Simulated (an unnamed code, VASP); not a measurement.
## CaF2 (Fluorite): VASP beside the unnamed code

Aim: how closely do two programs agree when they are given the same cell, functional and k mesh? The cell is taken from a series of runs on this material, whose earlier steps may have relaxed, scaled, displaced or heated it; both programs get it as it stands.

Calculated with the unnamed code; plane waves, with VASP 6.6.1 beside it; single point at LDA and single point at r2SCAN.

## Step 1: The starting structure

Symmetry: Fm-3m, No. 225, cubic system. The conventional cell has a = 5.364 Å, b = 5.364 Å, c = 5.364 Å, α = 90.00°, β = 90.00°, γ = 90.00°. Ca has 8 F at 2.32 Å nearest. Nearest to F lie 4 Ca at 2.32 Å. Farther neighbours and most contacts between anions are not listed.

As a file:

```cif
data_structure
_symmetry_space_group_name_H-M 'P 1'
_symmetry_Int_Tables_number 1
_cell_length_a 3.7930
_cell_length_b 3.7930
_cell_length_c 3.7930
_cell_angle_alpha 60.000
_cell_angle_beta 60.000
_cell_angle_gamma 60.000
_cell_volume 38.59
loop_
_atom_site_label
_atom_site_type_symbol
_atom_site_fract_x
_atom_site_fract_y
_atom_site_fract_z
_atom_site_occupancy
Ca1 Ca 0.00000 0.00000 0.00000 1
F2 F 0.75000 0.75000 0.75000 1
F3 F 0.25000 0.25000 0.25000 1
```

## Step 2: VASP: single point, LDA

A single point gives forces, pressure and levels at one fixed geometry, so differences don't come from the geometry; what else differs is listed under the comparison.

Lines of VASP's logs that name or quote its potential files are left out.

Contents of INCAR:

```
SYSTEM = CaF2
PREC = Accurate
ENCUT = 520
EDIFF = 1E-06
NELM = 100
ISMEAR = 0
SIGMA = 0.03
LREAL = .FALSE.
ALGO = Normal
GGA = PW92
NBANDS = 18
LORBIT = 11
LWAVE = .FALSE.
LCHARG = .FALSE.
KPAR = 2
ISIF = 2
```

Contents of POSCAR:

```
CaF2
1.0
    0.0000000000      2.6820676200      2.6820676200
    2.6820676200      0.0000000000      2.6820676200
    2.6820676200      2.6820676200      0.0000000000
Ca F
1 2
Direct
    0.0000000000      0.0000000000      0.0000000000
    0.7500000000      0.7500000000      0.7500000000
    0.2500000000      0.2500000000      0.2500000000
```

Contents of KPOINTS:

```
Automatic mesh
0
Gamma
8 8 8
0 0 0
```

Potentials, in the order of the species: Ca_sv and F (LDA family, release 64).

Command:

```bash
> mpirun -np 2 vasp_std
```

Numbers of over 12 decimals in the logs are rounded to 6 here.

What it wrote:

```text
[banner, memory and clock lines left out]
running    2 mpi-ranks, on    1 nodes
 distrk:  each k-point on    1 cores,    2 groups
 distr:  one band on    1 cores,    1 groups

 POSCAR found type information on POSCAR CaF
 POSCAR found :  2 types and       3 ions
|                                                                             |
|               ----> ADVICE to this user running VASP <----                  |
|                                                                             |
|     You enforced a specific xc type in the INCAR file but a different       |
|     [... a line on the potential file left out ...]
|     I HOPE YOU KNOW WHAT YOU ARE DOING!                                     |
|                                                                             |

 LDA part: xc-table for (Slater(with rela. corr.)+PW92), standard interpolation
 POSCAR, INCAR and KPOINTS ok, starting setup
 FFT: planning ... GRIDC
 FFT: planning ... GRID_SOFT
 FFT: planning ... GRID
 WAVECAR not read
 entering main loop
       N       E                     dE             d eps       ncg     rms          rms(c)
DAV:   1     0.214911563217E+03    0.21491E+03   -0.13733E+04  1044   0.136E+03
DAV:   2    -0.911331162307E+01   -0.22402E+03   -0.21638E+03  1238   0.361E+02
DAV:   3    -0.199255862183E+02   -0.10812E+02   -0.10775E+02  1122   0.858E+01
DAV:   4    -0.202998322851E+02   -0.37425E+00   -0.37388E+00  1696   0.128E+01
DAV:   5    -0.203029080578E+02   -0.30758E-02   -0.30757E-02  1182   0.120E+00    0.773E+00
DAV:   6    -0.190743964080E+02    0.12285E+01   -0.54094E+00  1066   0.165E+01    0.305E+00
DAV:   7    -0.190327044016E+02    0.41692E-01   -0.15736E-01  1224   0.372E+00    0.165E+00
DAV:   8    -0.190124990454E+02    0.20205E-01   -0.30785E-02  1284   0.195E+00    0.167E-01
DAV:   9    -0.190129610456E+02   -0.46200E-03   -0.42464E-03  1446   0.494E-01    0.113E-01
DAV:  10    -0.190131092321E+02   -0.14819E-03   -0.37169E-04  1174   0.166E-01    0.206E-02
DAV:  11    -0.190131144377E+02   -0.52056E-05   -0.22477E-05  1232   0.504E-02    0.928E-03
DAV:  12    -0.190131138138E+02    0.62389E-06   -0.79992E-06  1634   0.265E-02
   1 F= -.19013114E+02 E0= -.19013114E+02  d E =-.305117E-15
```

OUTCAR, selected parts (step 2):

```text
ion  position               nearest neighbor table
   1  0.000  0.000  0.000-   2 2.32   3 2.32   2 2.32   2 2.32   2 2.32   3 2.32   3 2.32   3 2.32

  LATTYP: Found a face centered cubic cell.
 ALAT       =     5.3641352400

 Subroutine GETGRP returns: Found 48 space group operations
 (whereof 48 operations were pure point group operations)

The static configuration has the point symmetry O_h .

 Found     29 irreducible k-points:

   k-points           NKPTS =     29   k-points in BZ     NKDIM =     29   number of bands    NBANDS=     18

   dimension x,y,z NGX =    28 NGY =   28 NGZ =   28
   dimension x,y,z NGXF=    56 NGYF=   56 NGZF=   56

   ENCUT  =  520.0 eV  38.22 Ry    6.18 a.u.   7.05  7.05  7.05*2*pi/ulx,y,z

   NELECT =      24.0000    total number of electrons

 k-points in reciprocal lattice and weights: Automatic mesh
   0.00000000  0.00000000  0.00000000       0.002
   0.12500000  0.00000000  0.00000000       0.016
   0.25000000  0.00000000  0.00000000       0.016
   0.37500000  0.00000000  0.00000000       0.016
   0.50000000  0.00000000  0.00000000       0.008
   0.12500000  0.12500000  0.00000000       0.012
   0.25000000  0.12500000  0.00000000       0.047
   0.37500000  0.12500000  0.00000000       0.047
   0.50000000  0.12500000  0.00000000       0.047
[...]
-0.37500000  0.50000000  0.12500000       0.023
  -0.25000000  0.50000000  0.25000000       0.012

 average (electrostatic) potential at core
       1 -45.1396       2 -76.5792       3 -76.5792

 E-fermi :  -0.9013

 k-point     1 :       0.0000    0.0000    0.0000
  band No.  band energies     occupation
    ...
      8      -3.4064      2.00000
      9      -3.4064      2.00000
     10      -1.3252      2.00000
     11      -1.3252      2.00000
     12      -1.3252      2.00000
     13       6.1769      0.00000
     14       8.1740      0.00000
     15       8.1740      0.00000
     16      10.5677      0.00000
     17      10.5677      0.00000
    ...

 k-point     2 :       0.1250    0.0000    0.0000
  band No.  band energies     occupation
    ...
      8      -3.3270      2.00000
      9      -3.2551      2.00000
     10      -1.5269      2.00000
     11      -1.4047      2.00000
     12      -1.4047      2.00000
     13       6.5920      0.00000
     14       8.2137      0.00000
     15       8.2137      0.00000
     16      10.4006      0.00000
     17      10.5202      0.00000
    ...

 k-point     3 :       0.2500    0.0000    0.0000
  band No.  band energies     occupation
    ...
      8      -3.1210      2.00000
      9      -2.8987      2.00000
     10      -1.9458      2.00000
     11      -1.6038      2.00000
     12      -1.6038      2.00000
     13       7.5145      0.00000
     14       8.3063      0.00000
     15       8.3063      0.00000
     16      10.1238      0.00000
     17      10.4056      0.00000
    ...

  Total       -0.3854984     -0.3854984     -0.3854984     -0.0000000      0.0000000      0.0000000
  in kB      -16.0064109    -16.0064109    -16.0064109     -0.0000000      0.0000000      0.0000000
  external PRESSURE =     -16.0064109 kB  Pullay stress =       0.0000000 kB

  energy-cutoff  :      520.00
  volume of cell :       38.59
      direct lattice vectors                 reciprocal lattice vectors
     0.000000000  2.682067620  2.682067620    -0.186423339  0.186423339  0.186423339
     2.682067620  0.000000000  2.682067620     0.186423339 -0.186423339  0.186423339
     2.682067620  2.682067620  0.000000000     0.186423339  0.186423339 -0.186423339

 POSITION                                       TOTAL-FORCE (eV/Angst)
 -----------------------------------------------------------------------------------
      0.00000      0.00000      0.00000        -0.000000      0.000000      0.000000
      4.02310      4.02310      4.02310         0.000000      0.000000      0.000000
      1.34103      1.34103      1.34103        -0.000000     -0.000000     -0.000000
 -----------------------------------------------------------------------------------
    total drift:                                0.000000      0.000000      0.000000

  FREE ENERGIE OF THE ION-ELECTRON SYSTEM (eV)
  ---------------------------------------------------
  free  energy   TOTEN  =       -19.0131138138 eV

  energy  without entropy=      -19.0131138138  energy(sigma->0) =      -19.01311381

 total charge
# of ion       s       p       d       tot
------------------------------------------
    1        2.025   5.870   0.250   8.146
    2        1.725   4.373   0.000   6.099
    3        1.725   4.373   0.000   6.099
--------------------------------------------------
tot          5.476  14.617   0.250  20.343

[... 3 further parts left out ...]
```

The run ends at a pressure of -1.60 GPa.

## Step 3: unnamed code: single point, LDA

The unnamed code runs on its default PAW (the set named soft_2) files.

The same cell, functional (in two slightly different forms), mesh and smearing now go to the unnamed code, which takes its cutoff from its data sets.

Contents of input.yaml:

```yaml
crystal:
  lattice:
    - [0.0, 2.68206762, 2.68206762]
    - [2.68206762, 0.0, 2.68206762]
    - [2.68206762, 2.68206762, 0.0]
  atoms:
    - { symbol: Ca, position: [0.0, 0.0, 0.0] }
    - { symbol: F, position: [0.75, 0.75, 0.75] }
    - { symbol: F, position: [0.25, 0.25, 0.25] }
hamiltonian:
  xc: lda
  pseudopotentials: { kind: paw }
kpoints:
  mp_grid: { grid: [8, 8, 8] }
scf:
  occupations: { method: gaussian, width: 0.03 }
  n_extra_bands: 4
output:
  forces: true
  stress: true
  eigenvalues: true
```

Command:

```bash
> dft run input.yaml --threads 2 --pin off --max-ram 4608MiB --backend cpu --events-out ev --progress --plain --runs-dir out
```

What it wrote:

```text
scf.n_extra_bands = 4 over 12 filled bands (N_el = 24.0): the run solves 16 bands
Engine: dft, aarch64-unknown-linux-gnu
Pseudopotentials: kind: paw
Pseudopotential: Ca, paw, valence charge 10, recommended cutoff 420 eV (normal), Ca.paw
Pseudopotential: F, paw, valence charge 7, recommended cutoff 420 eV (normal), F.paw
Functional definition: SPW92
  exchange = slater_x
  correlation = pw_c
Crystal: 3 atoms, lattice volume = 38.587 Å³
Basis set: ecut = 420 eV, 749 PW (Γ)
Bands: 16, of which v1, the nominal top of the filled ones, is band 12 counted from 1 (11 counted from 0)
Symmetry: 48 space group operations
Space group: Fm-3m (ITA 225), of the structure as read, at distance tolerance 3.4e-5 Å
k-points: 29 of 512
Non-local potential: Ca, projectors of the file, l = 0: 3, l = 1: 2, l = 2: 2
Non-local potential: F, projectors of the file, l = 0: 2, l = 1: 2, l = 2: 1
PAW form: soft (Blöchl's): semilocal exchange-correlation on the pseudo side does not see the compensation charge
PAW frozen core: Ca, regenerated for the run's functional, and the local potential with it (the file was generated under x = pbe(κ = 0.804, μ = 0.219515), c = pbe(β = 0.066725))
PAW frozen core: F, regenerated for the run's functional, and the local potential with it (the file was generated under x = pbe(κ = 0.804, μ = 0.219515), c = pbe(β = 0.066725))
PAW one-centre angular grid: Ca, 110 points (default); XC on 64 Gauss nodes
PAW one-centre angular grid: F, 110 points (default); XC on 64 Gauss nodes
Initial density: superposition of atomic densities (neutral atoms: chi_scale 0, normalization atom), corrected by the library's trained network
Initial wavefunctions: pseudopotential atomic-orbital guess
Functional: x = slater, c = lda
SCF iter   1: F=—  HF=-3366.683643 eV  |F-HF|=—  |Δ(HF+E_count)|=         —  Δρ=1.95e-2  dr2=1.05e-1  ethr=1.77e-3  ⟨swp⟩=6.4  Hψ=2844  notcnv=0
preconditioner: auto → none  [insulator: Δε(μ)=6.972 eV  Ē_g=18.268 eV  σ=0.030 eV  W_gap=1.00  n_scr=14 (ndim 8)  ℏωp=28.0 eV  f_vac=0.104  D(μ)=0.00/eV (n_scr^D=0)  ε∞_Penn≈3.4]
SCF iter   2: F=—  HF=-3366.656913 eV  |F-HF|=—  |Δ(HF+E_count)|=   2.67e-2  Δρ=1.03e-2  dr2=1.92e-2  ethr=4.36e-4  ⟨swp⟩=2.0  Hψ=1100  notcnv=0
SCF iter   3: F=—  HF=-3366.650735 eV  |F-HF|=—  |Δ(HF+E_count)|=   6.18e-3  Δρ=2.01e-3  dr2=8.01e-4  ethr=8.01e-5  ⟨swp⟩=2.0  Hψ=787  notcnv=0
SCF iter   4: F=—  HF=-3366.650492 eV  |F-HF|=—  |Δ(HF+E_count)|=   2.43e-4  Δρ=4.80e-4  dr2=2.42e-5  ethr=3.34e-6  ⟨swp⟩=2.9  Hψ=808  notcnv=0
SCF iter   5: F=—  HF=-3366.650485 eV  |F-HF|=—  |Δ(HF+E_count)|=   7.25e-6  Δρ=3.40e-5  dr2=1.72e-7  ethr=1.01e-7  ⟨swp⟩=2.0  Hψ=644  notcnv=0
SCF iter   6: F=-3366.650485 eV  HF=-3366.650485 eV  |F-HF|=2.64e-9  |Δ(HF+E_count)|=   6.18e-9  Δρ=3.52e-6  dr2=3.24e-9  ethr=4.17e-10  ⟨swp⟩=5.0  Hψ=2085  notcnv=0
SCF 1 converged in 6 iterations: F = -3366.650485 eV  dr2 = 3.24e-9
  greatest PAW one-centre occupation: 0.996 electrons in one spin orbital (limit 2), on the Ca atom at site 0 (counted from 0), in its partial waves of l = 0
SCF converged after 6 iterations
Free energy (F): -3366.650485 eV
Harris-Foulkes:  -3366.650485 eV  (|F-HF|=2.64e-9)
Internal energy: -3366.650485 eV  (E = F + TS)
E sigma→0 (E₀):  -3366.650485 eV
Fermi energy:    7.055990 eV
--- Per-component energies (eV) ---
  E_band       = -179.477721
  E_kinetic    = 690.962994
  E_local      = -1743.105593  (includes V_loc(G=0)·N_el)
  E_nonlocal   = 218.311858
  E_hartree    = 614.610926
  E_xc         = -293.241374
  E_vxc        = -374.616693  (∫ρ·V_xc dr)
  E_paw        = -1191.512611  (= ΣΔE_a)
  E_vpaw       = -200.254261  (= ΣTr[D̂ρ^β])
  E_aug_tail   = 0.004031  (compensation charges beyond the density's cutoff)
  E_ewald      = -1663.190386
  E_core_change = 0.509669  (= ΣΔE_core)
  E_smearing   = -0.000000  (= −TS)
  E_closure    = 0.000000  (closes the sum)
  Σ components = -3366.650485   (vs F -3366.650485, Δ=0.00e0)
--- Forces (eV/Å), atoms counted from 1 ---
  atom   1  Ca    -0.00000000     0.00000000     0.00000000
  atom   2  F      0.00000000    -0.00000000    -0.00000000
  atom   3  F      0.00000000     0.00000000    -0.00000000
  max |Σ_I F_I| component: 2.08e-17 eV/Å
--- Stress (GPa, compression-positive) ---
       -2.069320      -0.000000       0.000000
        0.000000      -2.069320      -0.000000
        0.000000       0.000000      -2.069320
  P = ⅓ Tr σ = -2.0693 GPa (-20.693 kbar)
--- Band table (eV; the first three rows and the last of 29) ---
  k-point 0: bands = [... 8 lower, 1.0922, 3.1624, 3.1624, 3.1624, 10.6806, 12.6777, 12.6777, 15.0601]
  k-point 1: bands = [... 8 lower, 1.2411, 2.9624, 3.0838, 3.0838, 11.0952, 12.7168, 12.7168, 14.8934]
  k-point 2: bands = [... 8 lower, 1.5941, 2.5447, 2.8848, 2.8848, 12.0168, 12.8083, 12.8083, 14.6183]
  k-point 28: bands = [... 8 lower, 2.3109, 2.3109, 3.1183, 3.3309, 11.8088, 13.3478, 13.6181, 13.6181]
```

The job ended after 1.1 s (2 threads of Arm Neoverse V2, shared host; peak memory 0.27 GiB).

The run ends at a pressure of -2.07 GPa.

## Step 4: Differences

Known differences besides the potentials themselves: the cutoff is 420 eV in the unnamed code and 520 eV in VASP; VASP's log shows a relativistic correction to its local exchange, the unnamed code's none. Total energies have different zeros and are not compared.

Compared:

| quantity | unnamed code | VASP | difference |
| --- | --- | --- | --- |
| pressure (GPa) | -2.07 | -1.60 | -0.47 |
| pressure without the unnamed code's Pulay correction (GPa) | -2.94 | -1.60 | -1.34 |
| gap on the k mesh (eV) | 7.249 | 7.233 | +0.017 |

A gap on the mesh is an upper bound, since the band edges may lie between its points. The unnamed code's pressure holds a Pulay correction of 0.87 GPa; VASP's holds none.

## Step 5: Further runs

Further runs change the set-up of one program: the unnamed code's method, potentials or start, or VASP's data sets, cutoff or form of LDA. The table gives the unnamed code less VASP for each quantity, since a change that brings one quantity closer may part another.

| run | pressure (GPa) | gap on the k mesh (eV) | pressure without the unnamed code's Pulay correction (GPa) |
| --- | --- | --- | --- |
| as above | -0.47 | 0.017 | -1.3 |
| VASP with the data sets Ca_sv_GW and F_GW, a cutoff of 780 eV and GGA = CA, the Perdew-Zunger form of LDA | 0.57 | 0.012 | -0.29 |
| VASP with the data sets Ca_sv and F_h, a cutoff of 1240 eV and GGA = CA, the Perdew-Zunger form of LDA | -0.31 | 0.018 | -1.2 |

(Part 1 of 2 ends here.)

[Lines on the potential files, build, host, timing and source positions are cut from VASP's logs without a mark.]

[Logs are printed without paths, hosts, clocks, repeated set-up lines and the standing remarks that a program may print on its own settings, such as how far it seeks lower states.]

[Hosts, paths, dates, database ids (printed as entryN), source tags and the programs' standing remarks are cut or masked in the printed files.]
